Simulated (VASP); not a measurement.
# YHg (Pm-3m) in VASP: further runs

Runs on YHg. Level: PBEsol. Tasks: single point.

Everything below comes from runs of VASP 6.6.1. Logs are shortened: lines on timing, memory, paths and dates and some standing lists are left out, and cuts for length are marked.

### 1 The cell of the first run

Symmetry: Pm-3m, No. 221, cubic system. The conventional cell has a = 3.490 Å, b = 3.490 Å, c = 3.490 Å, α = 90.00°, β = 90.00°, γ = 90.00°. Y (site symmetry m-3m) has 8 Hg at 3.02 Å and 6 Y at 3.49 Å within 4.0 Å. Within 4.0 Å of Hg (site symmetry m-3m) lie 8 Y at 3.02 Å and 6 Hg at 3.49 Å.

### 2 Single point, PBEsol

File INCAR:

```
SYSTEM = YHg
  ALGO = Normal
  EDIFF = 1E-6
  ENCUT = 520
  GGA = PS
  ISIF = 2
  ISMEAR = -1
  LASPH = .TRUE.
  LCHARG = .FALSE.
  LREAL = .FALSE.
  LWAVE = .FALSE.
  NBANDS = 18
  NELM = 60
  PREC = Accurate
  SIGMA = 0.1
```

File KPOINTS:

```
k-points
0
G
  14 14 14
  0 0 0
```

File POSCAR:

```
YHg
1.0
    3.4904088113      0.0000000000      0.0000000000
    0.0000000000      3.4904088113      0.0000000000
    0.0000000000      0.0000000000      3.4904088113
Y Hg
1 1
Direct
    0.5000000000      0.5000000000      0.5000000000
    0.0000000000      0.0000000000      0.0000000000
```

Potentials or basis: VASP PAW PBE potentials, release 64 (Y_sv, Hg).

Run with:

```
$ cat potpaw_PBE.64/Y_sv/POTCAR potpaw_PBE.64/Hg/POTCAR > POTCAR
$ mpirun -np 1 vasp_std > vasp.out
```

OUTCAR:

```text
SYSTEM = YHg
   EDIFF = 1E-6
   ENCUT = 520
   GGA = PS
   ISIF = 2
   ISMEAR = -1
   LASPH = .TRUE.
   LREAL = .FALSE.
   NELM = 60
   PREC = Accurate

 ion  position               nearest neighbor table
   1  0.500  0.500  0.500-   2 3.02   2 3.02   2 3.02   2 3.02   2 3.02   2 3.02   2 3.02   2 3.02

   2  0.000  0.000  0.000-   1 3.02   1 3.02   1 3.02   1 3.02   1 3.02   1 3.02   1 3.02   1 3.02

  LATTYP: Found a simple cubic cell.
 ALAT       =     3.4904088113

  Lattice vectors:

 A1 = (   3.4904088113,   0.0000000000,   0.0000000000)
 A2 = (   0.0000000000,   3.4904088113,   0.0000000000)
 A3 = (   0.0000000000,   0.0000000000,   3.4904088113)

Analysis of symmetry for initial positions (statically):
=====================================================================
 Subroutine PRICEL returns:
 Original cell was already a primitive cell.

 Routine SETGRP: Setting up the symmetry group for a
 simple cubic supercell.

 Subroutine GETGRP returns: Found 48 space group operations
 (whereof 48 operations were pure point group operations)
 out of a pool of 48 trial point group operations.

The static configuration has the point symmetry O_h .

Analysis of symmetry for dynamics (positions and initial velocities):
=====================================================================
 Subroutine PRICEL returns:
 Original cell was already a primitive cell.

 Routine SETGRP: Setting up the symmetry group for a
 simple cubic supercell.

 Subroutine GETGRP returns: Found 48 space group operations
 (whereof 48 operations were pure point group operations)
 out of a pool of 48 trial point group operations.

The dynamic configuration has the point symmetry O_h .

 Subroutine INISYM returns: Found 48 space group operations
 (whereof 48 operations are pure point group operations),
 and found     1 'primitive' translations

----------------------------------------------------------------------------------------

                                     Primitive cell

  volume of cell :      42.5235

  direct lattice vectors                    reciprocal lattice vectors
     3.490408811  0.000000000  0.000000000     0.286499391  0.000000000  0.000000000
     0.000000000  3.490408811  0.000000000     0.000000000  0.286499391  0.000000000
     0.000000000  0.000000000  3.490408811     0.000000000  0.000000000  0.286499391

  length of vectors
     3.490408811  3.490408811  3.490408811     0.286499391  0.286499391  0.286499391

  position of ions in fractional coordinates (direct lattice)
     0.500000000  0.500000000  0.500000000
     0.000000000  0.000000000  0.000000000

  ion indices of the primitive-cell ions
   primitive index   ion index
                 1           1
                 2           2

----------------------------------------------------------------------------------------

 KPOINTS: k-points

Automatic generation of k-mesh.
 Grid dimensions read from file:
 generate k-points for:   14   14   14

 Generating k-lattice:

  Cartesian coordinates                     Fractional coordinates (reciprocal lattice)
     0.020464242  0.000000000  0.000000000     0.071428571  0.000000000  0.000000000
     0.000000000  0.020464242  0.000000000     0.000000000  0.071428571  0.000000000
     0.000000000  0.000000000  0.020464242     0.000000000  0.000000000  0.071428571

  Length of vectors
     0.020464242  0.020464242  0.020464242

  Shift w.r.t. Gamma in fractional coordinates (k-lattice)
     0.000000000  0.000000000  0.000000000

 Subroutine IBZKPT returns following result:
 ===========================================

 Found    120 irreducible k-points:

 Following reciprocal coordinates:
            Coordinates               Weight
  0.000000  0.000000  0.000000      1.000000
  0.071429  0.000000  0.000000      6.000000
  0.142857  0.000000  0.000000      6.000000
  0.214286  0.000000  0.000000      6.000000
  0.285714  0.000000  0.000000      6.000000
  0.357143  0.000000  0.000000      6.000000
[... 16 lines left out ...]
  0.285714  0.214286  0.000000     24.000000
  0.357143  0.214286  0.000000     24.000000
 [... further k-points ...]
   k-points           NKPTS =    120   k-points in BZ     NKDIM =    120   number of bands    NBANDS=     18
   number of dos      NEDOS =    301   number of ions     NIONS =      2
   total plane-waves  NPLWV =  21952
   dimension x,y,z NGX =    28 NGY =   28 NGZ =   28
   dimension x,y,z NGXF=    56 NGYF=   56 NGZF=   56
   ions per type =               1   1
   NGX,Y,Z   is equivalent  to a cutoff of  13.34, 13.34, 13.34 a.u.
   NGXF,Y,Z  is equivalent  to a cutoff of  26.67, 26.67, 26.67 a.u.
 SYSTEM =  YHg
   PREC   = accura    normal or accurate (medium, high low for compatibility)
   ISTART =      0    job   : 0-new  1-cont  2-samecut
   ICHARG =      2    charge: 1-file 2-atom 10-const
   ISPIN  =      1    spin polarized calculation?
   LNONCOLLINEAR =      F non collinear calculations
[... 86 lines left out ...]
      2     -17.5574      2.00000
      3     -17.4565      2.00000
      4     -17.4565      2.00000
      5      -3.4775      2.00000
      6      -3.3898      2.00000
[... 10 lines left out ...]
     17      11.9228      0.00000
     18      11.9228      0.00000

 k-point     4 :       0.2143    0.0000    0.0000
  band No.  band energies     occupation
      1     -37.5454      2.00000
      2     -17.6571      2.00000
      3     -17.4510      2.00000
      4     -17.4510      2.00000
      5      -3.3422      2.00000
      6      -3.2488      2.00000
[... 10 lines left out ...]
     17      13.0034      0.00000
     18      13.0034      0.00000

 k-point     5 :       0.2857    0.0000    0.0000
  band No.  band energies     occupation
      1     -37.5375      2.00000
      2     -17.7650      2.00000
      3     -17.4449      2.00000
      4     -17.4449      2.00000
      5      -3.2882      2.00000
      6      -3.0852      2.00000
[... 10 lines left out ...]
     17      14.1288      0.00000
     18      14.1288      0.00000

 k-point     6 :       0.3571    0.0000    0.0000
  band No.  band energies     occupation
      1     -37.5303      2.00000
      2     -17.8601      2.00000
      3     -17.4394      2.00000
      4     -17.4394      2.00000
      5      -3.2384      2.00000
      6      -2.9521      2.00000
[... 10 lines left out ...]
     17      15.2964      0.00000
     18      15.3149      0.00000

 k-point     7 :       0.4286    0.0000    0.0000
  band No.  band energies     occupation
      1     -37.5253      2.00000
      2     -17.9247      2.00000
      3     -17.4355      2.00000
      4     -17.4355      2.00000
      5      -3.2032      2.00000
      6      -2.8630      2.00000
[... 10 lines left out ...]
     17      15.1131      0.00000
     18      15.5061      0.00000

 k-point     8 :       0.5000    0.0000    0.0000
  band No.  band energies     occupation
      1     -37.5235      2.00000
      2     -17.9476      2.00000
      3     -17.4342      2.00000
      4     -17.4342      2.00000
      5      -3.1905      2.00000
      6      -2.8316      2.00000
[... 10 lines left out ...]
     17      15.0392      0.00000
     18      15.0638      0.00000
[... 229 lines left out ...]
     17      13.2334      0.00000
     18      15.4273      0.00000

 k-point    20 :       0.4286    0.1429    0.0000
  band No.  band energies     occupation
      1     -37.5194      2.00000
      2     -17.9061      2.00000
      3     -17.5159      2.00000
      4     -17.4255      2.00000
      5      -3.1627      2.00000
      6      -2.8560      2.00000
[... 10 lines left out ...]
     17      13.8206      0.00000
     18      15.1339      0.00000

 k-point    21 :       0.5000    0.1429    0.0000
  band No.  band energies     occupation
      1     -37.5176      2.00000
      2     -17.9282      2.00000
      3     -17.5139      2.00000
      4     -17.4239      2.00000
      5      -3.1524      2.00000
      6      -2.8501      2.00000
[... 10 lines left out ...]
     17      14.1173      0.00000
     18      15.0963      0.00000

 k-point    22 :       0.2143    0.2143    0.0000
  band No.  band energies     occupation
      1     -37.5322      2.00000
      2     -17.6528      2.00000
      3     -17.6149      2.00000
      4     -17.4363      2.00000
      5      -3.2524      2.00000
      6      -2.9214      2.00000
[... 10 lines left out ...]
     17      11.3909      0.00000
     18      14.1478      0.00000

 k-point    23 :       0.2857    0.2143    0.0000
  band No.  band energies     occupation
      1     -37.5246      2.00000
      2     -17.7383      2.00000
      3     -17.6176      2.00000
      4     -17.4278      2.00000
      5      -3.2216      2.00000
      6      -2.9472      2.00000
[... 10 lines left out ...]
     17      11.7823      0.00000
     18      14.7662      0.00000

 k-point    24 :       0.3571    0.2143    0.0000
  band No.  band energies     occupation
      1     -37.5178      2.00000
      2     -17.8259      2.00000
      3     -17.6076      2.00000
      4     -17.4201      2.00000
      5      -3.1943      2.00000
      6      -2.9765      2.00000
[... 10 lines left out ...]
     17      12.3633      0.00000
     18      15.0943      0.00000

 [... further k-points ...]
[... 5 lines left out ...]
  --------------------------------------------------------------------------------------
  -------------------------------------------------------------------------------------
  Total        4.0076855      4.0076855      4.0076855     -0.0000000      0.0000000     -0.0000000
  in kB      150.9994356    150.9994356    150.9994356     -0.0000000      0.0000000     -0.0000000
  external PRESSURE =     150.9994356 kB  Pullay stress =       0.0000000 kB

 VOLUME and BASIS-vectors are now :
 -----------------------------------------------------------------------------
  energy-cutoff  :      520.00
  volume of cell :       42.52
      direct lattice vectors                 reciprocal lattice vectors
     3.490408811  0.000000000  0.000000000     0.286499391  0.000000000  0.000000000
     0.000000000  3.490408811  0.000000000     0.000000000  0.286499391  0.000000000
     0.000000000  0.000000000  3.490408811     0.000000000  0.000000000  0.286499391

 POSITION                                       TOTAL-FORCE (eV/Angst)
 -----------------------------------------------------------------------------------
      1.74520      1.74520      1.74520         0.000000      0.000000      0.000000
      0.00000      0.00000      0.00000         0.000000      0.000000      0.000000
 -----------------------------------------------------------------------------------
    total drift:                                0.000000      0.000000      0.000000

  FREE ENERGIE OF THE ION-ELECTRON SYSTEM (eV)
  ---------------------------------------------------
  free  energy   TOTEN  =        -8.3681643365 eV

  energy  without entropy=       -8.3006018634  energy(sigma->0) =       -8.33438310
```

It took 54 s on 1 thread of Intel Xeon Platinum 8259CL at 2.50GHz (Skylake/Cascade Lake), shared host; peak memory 0.25 GiB.

What came out:

```yaml
Free_energy: -8.3682 eV
Pressure: 15.1 GPa
Band_gap_on_the_k_mesh: zero (an odd number of electrons rules out a gap without spin polarisation)
```

Levels at points of the mesh, in eV from the Fermi level:
```csv
k point,band 10,band 11,band 12,band 13,band 14,band 15
"(0.00, 0.00, 0.00)",-7.58,0.31,0.31,4.59,4.59,4.59
"(0.50, 0.00, 0.00)",-5.07,-4.05,-0.19,1.08,1.08,4.20
"(0.50, 0.50, 0.00)",-4.81,-0.45,-0.45,0.79,3.48,3.48
"(0.50, 0.50, 0.50)",-2.52,-2.52,-2.52,-1.66,5.90,5.90
```

Caveat: the cell stands under pressure; the PAW data sets were made with another functional, which shifts forces and pressure a little; spin-orbit coupling is left out, which moves the levels of the heavy elements.

### 3 Single point, PBEsol

This run uses another cell than the first one, of 22.14 Å³/atom.

File INCAR:

```
PREC = Accurate
ENCUT = 520
EDIFF = 1E-7
ISMEAR = -1
SIGMA = 0.1
LREAL = F
LASPH = T
NELM = 80
ALGO = Normal
ISIF = 2
LWAVE = F
LCHARG = F
GGA = PS
NBANDS = 18
```

File KPOINTS:

```
Automatic mesh
0
Gamma
  14 14 14
```

File POSCAR:

```
YHg
1.0
    3.5377421801      0.0000000000      0.0000000000
    0.0000000000      3.5377421801      0.0000000000
    0.0000000000      0.0000000000      3.5377421801
Y Hg
1 1
Direct
    0.5000000000      0.5000000000      0.5000000000
    0.0000000000      0.0000000000      0.0000000000
```

Potentials or basis: VASP PAW PBE potentials, release 64 (Y_sv, Hg).

Run with:

```
$ cat potpaw_PBE.64/Y_sv/POTCAR potpaw_PBE.64/Hg/POTCAR > POTCAR
$ mpirun -np 1 vasp_std > vasp.out
```

Wall time 64 s (1 thread of Intel Xeon Platinum 8259CL at 2.50GHz (Skylake/Cascade Lake), shared host); peak memory 0.25 GiB.

The run converged. Its results:

```yaml
Free_energy: -8.5051 eV
Pressure: 10.0 GPa
Band_gap_on_the_k_mesh: zero (an odd number of electrons rules out a gap without spin polarisation)
```

Levels at points of the mesh, in eV from the Fermi level:
| k point | band 9 | band 10 | band 11 | band 12 | band 13 | band 14 | band 15 | band 16 |
| --- | --- | --- | --- | --- | --- | --- | --- | --- |
| (0.00, 0.00, 0.00) | -7.47 | -7.47 | 0.30 | 0.30 | 4.40 | 4.40 | 4.40 | 4.94 |
| (0.50, 0.00, 0.00) | -7.38 | -5.06 | -3.95 | -0.12 | 1.08 | 1.08 | 4.05 | 5.54 |
| (0.50, 0.50, 0.00) | -6.95 | -4.74 | -0.48 | -0.48 | 0.72 | 3.33 | 3.33 | 5.48 |
| (0.50, 0.50, 0.50) | -6.93 | -2.38 | -2.38 | -2.38 | -1.73 | 5.65 | 5.65 | 6.28 |

Caveat: the cell stands under pressure; the PAW data sets were made with another functional, which shifts forces and pressure a little; spin-orbit coupling is left out, which moves the levels of the heavy elements.

### 4 Single point, PBEsol

This run uses another cell than the first one, of 22.75 Å³/atom.

File INCAR:

```
PREC = Accurate ; ENCUT = 520
EDIFF = 1E-6 ; ISMEAR = -1
SIGMA = 0.1 ; LREAL = False
LASPH = True ; NELM = 100
ALGO = Normal ; ISIF = 2
LWAVE = False ; LCHARG = False
GGA = PS ; NBANDS = 18
```

KPOINTS is that of step 3.

File POSCAR:

```
YHg
1.0
    3.5700648965      0.0000000000      0.0000000000
    0.0000000000      3.5700648965      0.0000000000
    0.0000000000      0.0000000000      3.5700648965
Y Hg
1 1
Direct
    0.5000000000      0.5000000000      0.5000000000
    0.0000000000      0.0000000000      0.0000000000
```

Run with:

```
$ cat potpaw_PBE.64/Y_sv/POTCAR potpaw_PBE.64/Hg/POTCAR > POTCAR
$ mpirun -np 1 vasp_std > vasp.out
```

It took 59 s on 1 thread of Intel Xeon Platinum 8259CL at 2.50GHz (Skylake/Cascade Lake), shared host; peak memory 0.25 GiB.

The run converged. Its results:

| Property | Result |
| --- | --- |
| Free energy | -8.5701 eV |
| Pressure | 7.0 GPa |
| Band gap on the k mesh | zero (an odd number of electrons rules out a gap without spin polarisation) |

Levels at points of the mesh, in eV from the Fermi level:
| k point | band 8 | band 9 | band 10 | band 11 | band 12 | band 13 | band 14 | band 15 | band 16 | band 17 |
| --- | --- | --- | --- | --- | --- | --- | --- | --- | --- | --- |
| (0.00, 0.00, 0.00) | -7.39 | -7.39 | -7.39 | 0.30 | 0.30 | 4.27 | 4.27 | 4.27 | 4.82 | 4.82 |
| (0.50, 0.00, 0.00) | -7.51 | -7.31 | -5.05 | -3.88 | -0.08 | 1.08 | 1.08 | 3.95 | 5.37 | 9.45 |
| (0.50, 0.50, 0.00) | -7.71 | -6.90 | -4.70 | -0.50 | -0.50 | 0.68 | 3.23 | 3.23 | 5.33 | 6.26 |
| (0.50, 0.50, 0.50) | -6.88 | -6.88 | -2.28 | -2.28 | -2.28 | -1.77 | 5.48 | 5.48 | 6.07 | 6.07 |

Caveat: the cell stands under pressure; the PAW data sets were made with another functional, which shifts forces and pressure a little; spin-orbit coupling is left out, which moves the levels of the heavy elements.

### 5 Single point, PBEsol

This run uses another cell than the first one, of 23.46 Å³/atom.

File INCAR:

```
SYSTEM = YHg
PREC = Accurate ; ENCUT = 520
EDIFF = 1E-7 ; ISMEAR = -1
SIGMA = 0.1 ; LREAL = .FALSE.
LASPH = .TRUE. ; NELM = 60
ALGO = Normal ; ISIF = 2
LWAVE = .FALSE. ; LCHARG = .FALSE.
GGA = PS ; NBANDS = 18
```

File KPOINTS:

```
Automatic mesh
0
G
  14 14 14
  0 0 0
```

File POSCAR:

```
YHg
1.0
    3.6067005225      0.0000000000      0.0000000000
    0.0000000000      3.6067005225      0.0000000000
    0.0000000000      0.0000000000      3.6067005225
Y Hg
1 1
Direct
    0.5000000000      0.5000000000      0.5000000000
    0.0000000000      0.0000000000      0.0000000000
```

Run with:

```
$ cat potpaw_PBE.64/Y_sv/POTCAR potpaw_PBE.64/Hg/POTCAR > POTCAR
$ mpirun -np 1 vasp_std > vasp.out
```

Wall time 64 s (1 thread of Intel Xeon Platinum 8259CL at 2.50GHz (Skylake/Cascade Lake), shared host); peak memory 0.26 GiB.

The run converged. Its results:

```
Free energy            : -8.6186 eV
Pressure               : 4.0 GPa
Band gap on the k mesh : zero (an odd number of electrons rules out a gap without spin polarisation)
```

Levels at points of the mesh, in eV from the Fermi level:
| k point | band 8 | band 9 | band 10 | band 11 | band 12 | band 13 | band 14 | band 15 | band 16 | band 17 |
| --- | --- | --- | --- | --- | --- | --- | --- | --- | --- | --- |
| (0.00, 0.00, 0.00) | -7.31 | -7.31 | -7.31 | 0.29 | 0.29 | 4.13 | 4.13 | 4.13 | 4.70 | 4.70 |
| (0.50, 0.00, 0.00) | -7.43 | -7.24 | -5.03 | -3.80 | -0.04 | 1.08 | 1.08 | 3.84 | 5.19 | 9.18 |
| (0.50, 0.50, 0.00) | -7.61 | -6.85 | -4.64 | -0.52 | -0.52 | 0.63 | 3.12 | 3.12 | 5.15 | 5.99 |
| (0.50, 0.50, 0.50) | -6.83 | -6.83 | -2.18 | -2.18 | -2.18 | -1.82 | 5.29 | 5.29 | 5.84 | 5.84 |

Caveat: the cell stands under pressure; the PAW data sets were made with another functional, which shifts forces and pressure a little; spin-orbit coupling is left out, which moves the levels of the heavy elements.

### 6 Single point, PBEsol

This run uses another cell than the first one, of 24.00 Å³/atom.

File INCAR:

```
PREC = Accurate
ENCUT = 520
EDIFF = 1E-6
ISMEAR = -1
SIGMA = 0.1
LREAL = False
LASPH = True
NELM = 100
ALGO = Normal
ISIF = 2
LWAVE = False
LCHARG = True
GGA = PS
LELF = True
LVHAR = True
NBANDS = 18
```

File KPOINTS:

```
regular mesh
0
Gamma
  14 14 14
```

File POSCAR:

```
YHg
1.0
    3.6341457955      0.0000000000      0.0000000000
    0.0000000000      3.6341457955      0.0000000000
    0.0000000000      0.0000000000      3.6341457955
Y Hg
1 1
Direct
    0.5000000000      0.5000000000      0.5000000000
    0.0000000000      0.0000000000      0.0000000000
```

Potentials or basis: VASP PAW PBE potentials, release 64 (Y_sv, Hg).

Run with:

```
$ cat potpaw_PBE.64/Y_sv/POTCAR potpaw_PBE.64/Hg/POTCAR > POTCAR
$ mpirun -np 1 vasp_std > vasp.out
```

Run time: 58 s. Hardware: 1 thread of Intel Xeon Platinum 8259CL at 2.50GHz (Skylake/Cascade Lake), shared host; peak memory 0.26 GiB.

The run converged. Its results:

* Free energy: -8.6390 eV
* Pressure: 2.0 GPa
* Band gap on the k mesh: zero (an odd number of electrons rules out a gap without spin polarisation)

Levels at points of the mesh, in eV from the Fermi level:
| k point | band 8 | band 9 | band 10 | band 11 | band 12 | band 13 | band 14 | band 15 |
| --- | --- | --- | --- | --- | --- | --- | --- | --- |
| (0.00, 0.00, 0.00) | -7.25 | -7.25 | -7.25 | 0.29 | 0.29 | 4.03 | 4.03 | 4.03 |
| (0.50, 0.00, 0.00) | -7.37 | -7.18 | -5.01 | -3.74 | -0.01 | 1.08 | 1.08 | 3.76 |
| (0.50, 0.50, 0.00) | -7.54 | -6.81 | -4.60 | -0.52 | -0.52 | 0.60 | 3.04 | 3.04 |
| (0.50, 0.50, 0.50) | -6.80 | -6.80 | -2.11 | -2.11 | -2.11 | -1.86 | 5.16 | 5.16 |

Caveat: the PAW data sets were made with another functional, which shifts forces and pressure a little; spin-orbit coupling is left out, which moves the levels of the heavy elements.

### 7 Overview

```csv
cell,gap on the mesh (eV),pressure (GPa)
"a = 3.490 Å, 2 atoms",none,15.1
"a = 3.538 Å, 2 atoms",none,10.0
"a = 3.570 Å, 2 atoms",none,7.0
"a = 3.607 Å, 2 atoms",none,4.0
"a = 3.634 Å, 2 atoms",none,2.0
```

Alike in all rows: task single point; level PBEsol; potentials or basis VASP PAW PBE potentials, release 64 (Y_sv, Hg); no spin polarisation; k mesh 14 × 14 × 14; cutoff (eV) 520; smearing fermi-dirac 0.1 eV.

Caveats: the PAW data sets were made with another functional, which shifts forces and pressure a little; spin-orbit coupling is left out, which moves the levels of the heavy elements; the cell stands under pressure (at least some runs).

Absolute energies hang on the potentials; compare differences alone.
